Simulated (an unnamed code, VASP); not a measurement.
## Cross-check of CsSnBr3 between VASP and the unnamed code

Aim: how closely do two programs agree when they are given the same cell, functional and k mesh? The cell is taken from a series of VASP runs on this material, whose earlier steps may have relaxed, scaled or displaced it; both programs get it as it stands.

Calculated with the unnamed code; plane waves, with VASP 6.6.1 beside it; band structure at HSE06.

## (1) Starting point

It takes space group Pm-3m (No. 221, cubic). The conventional cell has a = 5.796 Å, b = 5.796 Å, c = 5.796 Å, α = 90.00°, β = 90.00°, γ = 90.00°. Cs has 12 Br at 4.10 Å nearest. Sn has 6 Br at 2.90 Å nearest. Br has 2 Sn at 2.90 Å and 4 Cs at 4.10 Å nearest. Farther neighbours and most contacts between anions are not listed.

## (2) the unnamed code: band structure, HSE06

The unnamed code runs on its default PAW (the set named soft_2) files.

The same path points are solved in both programs, so levels can be compared one by one.

The input, input.yaml:

```yaml
crystal:
  lattice:
    - [5.7956, 0.0, 0.0]
    - [0.0, 5.7956, 0.0]
    - [0.0, 0.0, 5.7956]
  atoms:
    - { symbol: Cs, position: [0.0, 0.0, 0.0] }
    - { symbol: Sn, position: [0.5, 0.5, 0.5] }
    - { symbol: Br, position: [0.0, 0.5, 0.5] }
    - { symbol: Br, position: [0.5, 0.5, 0.0] }
    - { symbol: Br, position: [0.5, 0.0, 0.5] }
hamiltonian:
  xc: { exchange: pbe, correlation: pbe, exx: { coeff: 0.25, omega: 0.2 } }
  pseudopotentials: { kind: paw }
kpoints:
  mp_grid: { grid: [3, 3, 3] }
  band_path:
    path:
      - [0.0, 0.0, 0.0]
      - [0.0, 0.28571, 0.0]
      - [0.0, 0.5, 0.0]
      - [0.28571, 0.5, 0.0]
      - [0.42857, 0.42857, 0.0]
      - [0.14286, 0.14286, 0.0]
      - [0.07143, 0.07143, 0.07143]
      - [0.35714, 0.35714, 0.35714]
      - [0.5, 0.5, 0.5]
      - [0.35714, 0.5, 0.35714]
      - [0.07143, 0.5, 0.07143]
      - [0.5, 0.5, 0.14286]
      - [0.5, 0.5, 0.5]
    npoints: 1
scf:
  occupations: { method: gaussian, width: 0.03 }
  n_extra_bands: 8
output:
  forces: true
  stress: true
  eigenvalues: true
```

Run with:

```console
dft run input.yaml --threads 4 --pin off --max-ram 9216MiB --backend cpu --events-out ev --progress --plain --runs-dir out
```

Numbers of over 12 decimals in the logs are rounded to 6 here.

Log:

```text
Warning: output.stress: scf.convergence.dr2_threshold = 1e-7 eV (the SCF's general default) is looser than the 5e-10 eV advised for a printed stress (1e-10 eV for each atom of the cell: 5). What an SCF threshold leaves in a stress goes as its square root, and in the free energy as the threshold itself, and one threshold admits the most on a small cell: [figures from the program's tests cut] Set scf.convergence.dr2_threshold to 5e-10 eV or tighter. The threshold is an SCF's pass mark: one that does not reach it within its budget of iterations ends unconverged, or closes short of it on a stop that the run arms, and scf.convergence.dr2_threshold's page says what that costs each kind of run
Warning: output.stress: scf.exx.energy_threshold = 1e-6 eV is looser than the 5e-8 eV advised for a stress under a hybrid functional (1e-8 eV for each atom of the cell: 5). Every SCF of the exchange loop can meet its threshold on dr2 while the loop round them stops early: no threshold on dr2 bounds what that leaves in the stress. Set scf.exx.energy_threshold to 5e-8 eV or tighter. The threshold is the loop's pass mark: a loop that does not reach it within its budget of cycles ends unconverged, and scf.exx.energy_threshold's page has the law
scf.n_extra_bands = 8 over 22 filled bands (N_el = 44.0): the run solves 30 bands
Engine: dft, aarch64-unknown-linux-gnu
Pseudopotentials: kind: paw
Pseudopotential: Cs, paw, valence charge 9, recommended cutoff 420 eV (normal), Cs.paw
Pseudopotential: Sn, paw, valence charge 14, recommended cutoff 420 eV (normal), Sn.paw
Pseudopotential: Br, paw, valence charge 7, recommended cutoff 420 eV (normal), Br.paw
Functional definition: unnamed
  parameter a_1 = 0.25
  parameter omega_1 = 0.2/angstrom
  exchange = pbe_x + (-a_1)*pbe_x_sr(omega_1) + a_1*exact_x_sr(omega_1)
  correlation = pbe_c
Crystal: 5 atoms, lattice volume = 194.668 Å³
Basis set: ecut = 420 eV, 3791 PW (Γ), exchange–correlation on 80×80×80 points (8 copies of the dense FFT grid, shifted against one another)
Bands: 30, of which v1, the nominal top of the filled ones, is band 22 counted from 1 (21 counted from 0)
Symmetry: 48 space group operations
Space group: Pm-3m (ITA 221), of the structure as read, at distance tolerance 5.8e-5 Å
k-points: 4 of 27
Non-local potential: Cs, projectors of the file, l = 0: 3, l = 1: 2, l = 2: 2, l = 3: 2
Non-local potential: Sn, projectors of the file, l = 0: 2, l = 1: 2, l = 2: 2, l = 3: 2
Non-local potential: Br, projectors of the file, l = 0: 2, l = 1: 2, l = 2: 2
PAW form: soft (Blöchl's): semilocal exchange-correlation on the pseudo side does not see the compensation charge
PAW frozen core: Cs, regenerated for the run's functional, and the local potential with it (the file was generated under x = pbe(κ = 0.804, μ = 0.219515), c = pbe(β = 0.066725))
PAW frozen core: Sn, regenerated for the run's functional, and the local potential with it (the file was generated under x = pbe(κ = 0.804, μ = 0.219515), c = pbe(β = 0.066725))
PAW frozen core: Br, regenerated for the run's functional, and the local potential with it (the file was generated under x = pbe(κ = 0.804, μ = 0.219515), c = pbe(β = 0.066725))
PAW one-centre angular grid: Cs, 194 points (default); XC on 96 Gauss nodes
PAW one-centre angular grid: Sn, 590 points (default); XC on 64 Gauss nodes
PAW one-centre angular grid: Br, 110 points (default); XC on 64 Gauss nodes
Initial density: superposition of atomic densities (neutral atoms: chi_scale 0, normalization atom), corrected by the library's trained network
Initial wavefunctions: pseudopotential atomic-orbital guess
Functional: x = pbe(κ = 0.804, μ = 0.219515), c = pbe(β = 0.066725), warm-up for x = pbe(κ = 0.804, μ = 0.219515) + 0.25 (exact − pbe) at short range (hse, ω = 0.2 Å⁻¹), c = pbe(β = 0.066725)
SCF iter   1: F=—  HF=-20050.864065 eV  |F-HF|=—  |Δ(HF+E_count)|=         —  Δρ=1.68e-3  dr2=7.79e-3  ethr=1.77e-3  ⟨swp⟩=13.8  Hψ=641  notcnv=0
preconditioner: auto → none  [insulator: Δε(μ)=3.253 eV  Ē_g=10.827 eV  σ=0.030 eV  W_gap=1.00  n_scr=26 (ndim 8)  ℏωp=15.1 eV  f_vac=0.042  D(μ)=0.00/eV (n_scr^D=0)]
iter 2 solved again at ethr=7.84e-7 eV; its pass at ethr=1.77e-5 eV (dr2=3.45e-4 eV) is discarded
SCF iter   2: F=-20050.863015 eV  HF=-20050.862952 eV  |F-HF|=6.27e-5  |Δ(HF+E_count)|=   1.11e-3  Δρ=5.00e-4  dr2=3.46e-4  ethr=7.84e-7  ⟨swp⟩=3.0  Hψ=642  notcnv=0
SCF 1 stopped early in 2 iterations: F = -20050.863015 eV  dr2 = 3.46e-4
  greatest PAW one-centre occupation: 0.992 electrons in one spin orbital (limit 2), on the Sn atom at site 1 (counted from 0), in its partial waves of l = 2
Initial density: handed on by an earlier stage of this run
Initial wavefunctions: those handed on with the density
Functional: x = pbe(κ = 0.804, μ = 0.219515) + 0.25 (exact − pbe) at short range (hse, ω = 0.2 Å⁻¹), c = pbe(β = 0.066725)
Exchange kernel: α = 0.2500, screened, ω = 0.2000 Å⁻¹, Wigner–Seitz truncation, v(0) = 1121.6909 eV·Å³, q-mesh 3×3×3, nearest image of the exchange supercell L = 17.39 Å, pair-density grid 25×25×25, without the augmentation charges, whose exchange is taken in its separable form by FFT convolution over the k-point mesh (sized by the pseudopotential files, 40×40×40 at the most), smooth part of the exact exchange by density-matrix convolution
Frozen-core exchange: fock
SCF iter   1: F=—  HF=-20065.629988 eV  |F-HF|=—  |Δ(HF+E_count)|=         —  Δρ=3.72e-3  dr2=2.88e-2  ethr=7.86e-6  ⟨swp⟩=9.5  Hψ=610  notcnv=0
preconditioner: auto → none  [insulator: Δε(μ)=3.829 eV  Ē_g=10.231 eV  σ=0.030 eV  W_gap=1.00  n_scr=26 (ndim 8)  ℏωp=13.6 eV  f_vac=0.042  D(μ)=0.00/eV (n_scr^D=0)]
SCF iter   2: F=—  HF=-20065.619540 eV  |F-HF|=—  |Δ(HF+E_count)|=   1.04e-2  Δρ=1.48e-3  dr2=3.23e-3  ethr=7.86e-6  ⟨swp⟩=4.2  Hψ=327  notcnv=0
SCF iter   3: F=—  HF=-20065.625910 eV  |F-HF|=—  |Δ(HF+E_count)|=   6.37e-3  Δρ=6.58e-4  dr2=9.93e-4  ethr=5.24e-6  ⟨swp⟩=4.2  Hψ=298  notcnv=0
SCF iter   4: F=—  HF=-20065.625567 eV  |F-HF|=—  |Δ(HF+E_count)|=   3.44e-4  Δρ=8.35e-5  dr2=2.70e-5  ethr=2.11e-6  ⟨swp⟩=3.2  Hψ=226  notcnv=0
SCF iter   5: F=-20065.625637 eV  HF=-20065.625638 eV  |F-HF|=1.61e-6  |Δ(HF+E_count)|=   7.17e-5  Δρ=3.82e-5  dr2=5.31e-6  ethr=3.31e-8  ⟨swp⟩=4.5  Hψ=325  notcnv=0
SCF 2 stopped early in 5 iterations: F = -20065.625637 eV  dr2 = 5.31e-6
  greatest PAW one-centre occupation: 0.993 electrons in one spin orbital (limit 2), on the Sn atom at site 1 (counted from 0), in its partial waves of l = 2
hybrid outer 1: dexx = +8.717e-3 eV, tail = 6.80e-5 eV
Exchange kernel: α = 0.2500, screened, ω = 0.2000 Å⁻¹, Wigner–Seitz truncation, v(0) = 1121.6909 eV·Å³, q-mesh 3×3×3, nearest image of the exchange supercell L = 17.39 Å, pair-density grid 25×25×25, without the augmentation charges, whose exchange is taken in its separable form by FFT convolution over the k-point mesh (sized by the pseudopotential files, 40×40×40 at the most), smooth part of the exact exchange by density-matrix convolution
Frozen-core exchange: fock
SCF iter   1: F=—  HF=-20065.626148 eV  |F-HF|=—  |Δ(HF+E_count)|=         —  Δρ=2.59e-5  dr2=6.77e-7  ethr=7.73e-7  ⟨swp⟩=5.0  Hψ=300  notcnv=0
preconditioner: auto → none  [insulator: Δε(μ)=3.832 eV  Ē_g=10.217 eV  σ=0.030 eV  W_gap=1.00  n_scr=26 (ndim 8)  ℏωp=13.6 eV  f_vac=0.045  D(μ)=0.00/eV (n_scr^D=0)]
SCF iter   2: F=—  HF=-20065.626150 eV  |F-HF|=—  |Δ(HF+E_count)|=   2.35e-6  Δρ=1.88e-5  dr2=5.26e-7  ethr=1.25e-9  ⟨swp⟩=5.2  Hψ=421  notcnv=0
SCF iter   3: F=—  HF=-20065.626150 eV  |F-HF|=—  |Δ(HF+E_count)|=   1.73e-7  Δρ=7.77e-6  dr2=4.96e-8  ethr=1.12e-9  ⟨swp⟩=3.2  Hψ=246  notcnv=0
SCF iter   4: F=-20065.626150 eV  HF=-20065.626150 eV  |F-HF|=2.51e-10  |Δ(HF+E_count)|=   2.12e-9  Δρ=1.13e-6  dr2=6.71e-9  ethr=9.84e-11  ⟨swp⟩=3.8  Hψ=291  notcnv=0
SCF 3 converged in 4 iterations: F = -20065.626150 eV  dr2 = 6.71e-9
  Residual-converged pass: ⟨swp⟩=4.0  Hψ=301  notcnv=0  max |occ|·‖R‖ = 2.3e-6 eV (tolerance 2.4e-6 eV)  dr2=6.77e-9  dr2_onsite=1.88e-10  max |Δocc| = 0.0e0
hybrid outer 2: dexx = +7.960e-7 eV, tail = 3.31e-8 eV, Δε = 3.35e-3 eV (about 9.72e-5 eV left of the loop's levels)
NSCF: frozen V_eff on 13 k-points
hybrid SCF converged: 2 outer / 9 inner (+2 warm-up), last move |dexx| = 7.96e-7 eV, tail = 3.31e-8 eV
Stability not checked: this state was not tested for a lower state beside it, because the functional holds exact exchange (a hybrid, or Hartree-Fock), whose exchange loop this test does not read (fock_operator; see scf.lower_state_search)
Free energy (F): -20065.626150 eV
Frozen-core exchange: fock
Harris-Foulkes:  -20065.626150 eV  (|F-HF|=2.51e-10)
Internal energy: -20065.626150 eV  (E = F + TS)
E sigma→0 (E₀):  -20065.626150 eV
Fermi energy:    4.776132 eV
--- Per-component energies (eV) ---
  E_band       = -345.551055
  E_kinetic    = 724.901371
  E_local      = -2505.050045  (includes V_loc(G=0)·N_el)
  E_nonlocal   = 206.096354
  E_hartree    = 1116.007148
  E_xc         = -1064.707957
  E_vxc        = -427.784548  (∫ρ·V_xc dr)
  E_exx        = -92.516034  (= α·E_x^exact, valence–valence)
  E_paw        = -16147.447565  (= ΣΔE_a)
  E_vpaw       = -390.696537  (= ΣTr[D̂ρ^β])
  E_aug_tail   = -0.000002  (compensation charges beyond the density's cutoff)
  E_ewald      = -2301.921647
  E_core_change = -0.987781  (= ΣΔE_core)
  E_smearing   = -0.000000  (= −TS)
  E_closure    = 0.000007  (closes the sum)
  Σ components = -20065.626150   (vs F -20065.626150, Δ=0.00e0)
--- Forces (eV/Å), atoms counted from 1 ---
  atom   1  Cs    -0.00000000    -0.00000000    -0.00000000
  atom   2  Sn     0.00000000    -0.00000000    -0.00000000
  atom   3  Br     0.00000000    -0.00000000    -0.00000000
  atom   4  Br     0.00000000     0.00000000    -0.00000000
  atom   5  Br    -0.00000000    -0.00000000     0.00000000
  max |Σ_I F_I| component: 3.19e-29 eV/Å
--- Stress (GPa, compression-positive) ---
        0.279111      -0.000000       0.000000
        0.000000       0.279111       0.000000
        0.000000       0.000000       0.279111
  P = ⅓ Tr σ = 0.2791 GPa (2.791 kbar)
--- Band table (eV) ---
  k-point 0: bands = [... 18 lower, 0.7799, 0.9615, 0.9615, 0.9615, 7.2970, 8.2971, 8.2971, 8.9831, ... 4 higher]
  k-point 1: bands = [... 18 lower, 0.6757, 0.8485, 0.8485, 1.6346, 7.5543, 8.3252, 8.9795, 9.0808, ... 4 higher]
  k-point 2: bands = [... 18 lower, 0.6430, 0.7798, 1.1673, 2.3498, 7.0826, 7.3474, 9.0314, 9.3425, ... 4 higher]
  k-point 3: bands = [... 18 lower, 1.1433, 1.1433, 1.1888, 2.8601, 6.6924, 6.6924, 7.2116, 9.0417, ... 4 higher]
```

Wall time 63 s (4 threads of Arm Neoverse V2, shared host); peak memory 1.8 GiB.

(Continued in part 2 of 2.)

[Lines on the potential files, build, host, timing and source positions are cut from VASP's logs without a mark.]

[Logs are printed without paths, hosts, clocks, repeated set-up lines and the standing remarks that a program may print on its own settings, such as how far it seeks lower states.]

[Hosts, paths, dates, database ids (printed as entryN), source tags and the programs' standing remarks are cut or masked in the printed files.]
